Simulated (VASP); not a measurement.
# ZrSiIr (Pnma) in VASP: single point with PBEsol

Aim: the single point of ZrSiIr with PBEsol.

All numbers are computed with VASP 6.6.1; they aren't measurements. Logs are shortened: lines on timing, memory, paths and dates and some standing lists are left out, and cuts for length are marked.

### 1 The cell of the first run

Symmetry: Pnma, No. 62, orthorhombic system. The conventional cell has a = 6.569 Å, b = 3.965 Å, c = 7.396 Å, α = 90.00°, β = 90.00°, γ = 90.00°. Within 3.7 Å of Zr (site symmetry m) lie 6 Si at 2.81 to 3.57 Å and 6 Ir at 2.93 to 3.07 Å and 4 Zr at 3.36 to 3.43 Å. Within 3.2 Å of Si (site symmetry m) lie 4 Ir at 2.45 to 2.48 Å and 5 Zr at 2.81 to 2.82 Å. Ir (site symmetry m) has 4 Si at 2.45 to 2.48 Å and 6 Zr at 2.93 to 3.07 Å and 2 Ir at 2.98 Å within 3.2 Å.

### 2 Single point, PBEsol

The input, INCAR:

```
SYSTEM = ZrSiIr
PREC = Accurate
ENCUT = 500
EDIFF = 1E-6
ISMEAR = 0
SIGMA = 0.1
LREAL = .FALSE.
LASPH = .TRUE.
NELM = 120
ALGO = Normal
ISIF = 2
LWAVE = .FALSE.
LCHARG = .TRUE.
GGA = PS
LELF = .TRUE.
LVHAR = .TRUE.
NBANDS = 62
GGA_COMPAT = .FALSE.
```

The input, KPOINTS:

```
regular mesh
0
G
  4 4 4
  0 0 0
```

The input, POSCAR:

```
ZrSiIr
1.0
    6.5692279000      0.0000000000      0.0000000000
    0.0000000000      3.9651445900      0.0000000000
    0.0000000000      0.0000000000      7.3956406300
Zr Si Ir
4 4 4
Direct
    0.0167884700      0.2500000000      0.1826006800
    0.5167884700      0.2500000000      0.3173993200
    0.9832115300      0.7500000000      0.8173993200
    0.4832115300      0.7500000000      0.6826006800
    0.2793618800      0.2500000000      0.8827945000
    0.7793618800      0.2500000000      0.6172055000
    0.7206381200      0.7500000000      0.1172055000
    0.2206381200      0.7500000000      0.3827945100
    0.1513411500      0.2500000000      0.5666541600
    0.6513411500      0.2500000000      0.9333458400
    0.8486588500      0.7500000000      0.4333458400
    0.3486588500      0.7500000000      0.0666541600
```

Potentials or basis: VASP PAW PBE potentials, release 64 (Zr_sv, Si, Ir).

Run with:

```
> cat potpaw_PBE.64/Zr_sv/POTCAR potpaw_PBE.64/Si/POTCAR potpaw_PBE.64/Ir/POTCAR > POTCAR
> mpirun -np 1 vasp_std > vasp.out
```

OUTCAR:

```text
SYSTEM = ZrSiIr
   PREC = Accurate
   ENCUT = 500
   EDIFF = 1E-6
   ISMEAR = 0
   LREAL = .FALSE.
   LASPH = .TRUE.
   NELM = 120
   ISIF = 2
   GGA = PS

 ion  position               nearest neighbor table
   1  0.017  0.250  0.183-   5 2.81   8 2.81   8 2.81   7 2.82   7 2.82  11 2.93  11 2.93   9 2.97
                            10 3.03  12 3.07  12 3.07   3 3.36   3 3.36   2 3.43   2 3.43
   2  0.517  0.250  0.317-   6 2.81   7 2.81   7 2.81   8 2.82   8 2.82  12 2.93  12 2.93  10 2.97
                             9 3.03  11 3.07  11 3.07   4 3.36   4 3.36   1 3.43   1 3.43
   3  0.983  0.750  0.817-   7 2.81   6 2.81   6 2.81   5 2.82   5 2.82   9 2.93   9 2.93  11 2.97
                            12 3.03  10 3.07  10 3.07   1 3.36   1 3.36   4 3.43   4 3.43
   4  0.483  0.750  0.683-   8 2.81   5 2.81   5 2.81   6 2.82   6 2.82  10 2.93  10 2.93  12 2.97
                            11 3.03   9 3.07   9 3.07   2 3.36   2 3.36   3 3.43   3 3.43
   5  0.279  0.250  0.883-  12 2.45  12 2.45  10 2.47   9 2.48   1 2.81   4 2.81   4 2.81   3 2.82
                             3 2.82
   6  0.779  0.250  0.617-  11 2.45  11 2.45   9 2.47  10 2.48   2 2.81   3 2.81   3 2.81   4 2.82
                             4 2.82
   7  0.721  0.750  0.117-  10 2.45  10 2.45  12 2.47  11 2.48   3 2.81   2 2.81   2 2.81   1 2.82
                             1 2.82
   8  0.221  0.750  0.383-   9 2.45   9 2.45  11 2.47  12 2.48   4 2.81   1 2.81   1 2.81   2 2.82
                             2 2.82
   9  0.151  0.250  0.567-   8 2.45   8 2.45   6 2.47   5 2.48   3 2.93   3 2.93   1 2.97  11 2.98
                            11 2.98   2 3.03   4 3.07   4 3.07
  10  0.651  0.250  0.933-   7 2.45   7 2.45   5 2.47   6 2.48   4 2.93   4 2.93   2 2.97  12 2.98
                            12 2.98   1 3.03   3 3.07   3 3.07
  11  0.849  0.750  0.433-   6 2.45   6 2.45   8 2.47   7 2.48   1 2.93   1 2.93   3 2.97   9 2.98
                             9 2.98   4 3.03   2 3.07   2 3.07
  12  0.349  0.750  0.067-   5 2.45   5 2.45   7 2.47   8 2.48   2 2.93   2 2.93   4 2.97  10 2.98
                            10 2.98   3 3.03   1 3.07   1 3.07

  LATTYP: Found a simple orthorhombic cell.
 ALAT       =     3.9651445900
 B/A-ratio  =     1.6567435943
 C/A-ratio  =     1.8651629120

  Lattice vectors:

 A1 = (   0.0000000000,  -3.9651445900,   0.0000000000)
 A2 = (   6.5692279000,   0.0000000000,   0.0000000000)
 A3 = (   0.0000000000,   0.0000000000,   7.3956406300)

Analysis of symmetry for initial positions (statically):
=====================================================================
 Subroutine PRICEL returns:
 Original cell was already a primitive cell.

 Routine SETGRP: Setting up the symmetry group for a
 simple orthorhombic supercell.

 Subroutine GETGRP returns: Found  8 space group operations
 (whereof  2 operations were pure point group operations)
[... 156 lines left out ...]
   IMIX   =      4    mixing-type and parameters
     AMIX     =   0.40;   BMIX     =  1.00
     AMIX_MAG =   1.60;   BMIX_MAG =  1.00
  volume/ion in A,a.u.               =      16.05       108.33
  Fermi-wavevector in a.u.,A,eV,Ry     =   1.315705  2.486321 23.552760  1.731079
  Thomas-Fermi vector in A             =   2.445869
   LORBIT       =      0    0 simple, 1 ext, 2 COOP (PROOUT), +10 PAW based schemes
   GGA     = PS    functional components
   LHFCALC =     F    Hartree Fock is set to
   AEXX    =    0.0000 exact exchange contribution
   IVDW    =     0    specifies the selected vdW correction
   LEPSILON=     F    determine dielectric tensor
   LRPA    =     F    only Hartree local field effects (RPA)
 non-spin polarized calculation
 Gauss-broadening in eV      SIGMA  =   0.10
  energy-cutoff  :      500.00
  volume of cell :      192.64
 maximum number of plane-waves:      4932
 NGX is ok and might be reduce to    48
   NGX = 23   NGY = 15   NGZ = 27

 number of electron     100.0000006 magnetization

 Free energy of the ion-electron system (eV)
  ---------------------------------------------------
  ext. energy  EPLUGINS =         0.00000000
  ---------------------------------------------------
  free energy    TOTEN  =      -112.74808945 eV

  energy without entropy =     -112.70327655  energy(sigma->0) =     -112.72568300

 E-fermi :  10.1574     XC(G=0): -12.3756

 val. band max:       10.1343656866   @ k =   0.5000   0.0000   0.2500
 cond. band min:      10.1585226923   @ k =   0.0000   0.0000   0.5000
 fundamental gap:      0.0241570057
 Fermi energy:        10.1573637083

 k-point     1 :       0.0000    0.0000    0.0000
  band No.  band energies     occupation
      1     -38.5503      2.00000
      2     -38.5279      2.00000
      3     -38.5219      2.00000
      4     -38.5008      2.00000
      5     -16.8317      2.00000
      6     -16.7783      2.00000
[... 1549 lines left out ...]
     61      13.6865      0.00000
     62      13.7301      0.00000

 [... further k-points ...]

------------------------ aborting loop because EDIFF is reached ----------------------------------------

  FORCE on cell =-STRESS in cart. coord.  units (eV):
  Direction    XX          YY          ZZ          XY          YZ          ZX
  --------------------------------------------------------------------------------------
  -------------------------------------------------------------------------------------
  Total       -3.9856530     -4.1790090     -3.4421640      0.0000000      0.0000000      0.0000000
  in kB      -33.1482731    -34.7563954    -28.6281303      0.0000000      0.0000000      0.0000000
  external PRESSURE =     -32.1775996 kB  Pullay stress =       0.0000000 kB

 VOLUME and BASIS-vectors are now :
 -----------------------------------------------------------------------------
  energy-cutoff  :      500.00
  volume of cell :      192.64
      direct lattice vectors                 reciprocal lattice vectors
     6.569227900  0.000000000  0.000000000     0.152224891  0.000000000  0.000000000
     0.000000000  3.965144590  0.000000000     0.000000000  0.252197613  0.000000000
     0.000000000  0.000000000  7.395640630     0.000000000  0.000000000  0.135214791

 POSITION                                       TOTAL-FORCE (eV/Angst)
 -----------------------------------------------------------------------------------
      0.11029      0.99129      1.35045        -0.026010      0.000000     -0.023683
      3.39490      0.99129      2.34737        -0.026010     -0.000000      0.023683
      6.45894      2.97386      6.04519         0.026010     -0.000000      0.023683
      3.17433      2.97386      5.04827         0.026010     -0.000000     -0.023683
      1.83519      0.99129      6.52883        -0.034341     -0.000000     -0.033587
      5.11981      0.99129      4.56463        -0.034341      0.000000      0.033587
      4.73404      2.97386      0.86681         0.034341      0.000000      0.033587
      1.44942      2.97386      2.83101         0.034341      0.000000     -0.033587
      0.99419      0.99129      4.19077        -0.102891     -0.000000     -0.069582
      4.27881      0.99129      6.90269        -0.102891     -0.000000      0.069582
      5.57503      2.97386      3.20487         0.102891     -0.000000      0.069582
      2.29042      2.97386      0.49295         0.102891     -0.000000     -0.069582
 -----------------------------------------------------------------------------------
    total drift:                               -0.000001      0.000000      0.000002

  FREE ENERGIE OF THE ION-ELECTRON SYSTEM (eV)
  ---------------------------------------------------
  free  energy   TOTEN  =      -112.7480894479 eV

  energy  without entropy=     -112.7032765470  energy(sigma->0) =     -112.72568300
```

Run time: 4.3 min. Hardware: 1 thread of Intel Xeon Platinum 8375C at 2.90GHz (Ice Lake), shared host; peak memory 0.41 GiB.

What came out:

- Free energy: -112.7481 eV
- Pressure: -3.2 GPa
- Largest force: 0.124 eV/Å
- Band gap on the k mesh: zero (bands 50 and 51 overlap by 0.69 eV)

Forces on the atoms (eV/Å):
```
Zr  -0.026  0.000 -0.024
Zr  -0.026  0.000  0.024
Zr   0.026  0.000  0.024
Zr   0.026  0.000 -0.024
Si  -0.034  0.000 -0.034
Si  -0.034  0.000  0.034
Si   0.034  0.000  0.034
Si   0.034  0.000 -0.034
Ir  -0.103  0.000 -0.070
Ir  -0.103  0.000  0.070
Ir   0.103  0.000  0.070
Ir   0.103  0.000 -0.070
```

Caveat: the k points lie up to 0.40 Å⁻¹ apart, too coarse for converged energies and pressures of a metal; the PAW data sets were made with another functional, which shifts forces and pressure a little; spin-orbit coupling is left out, which moves the levels of the heavy elements.

The gap in the log of VASP goes by the Fermi energy; the results here count the filled bands.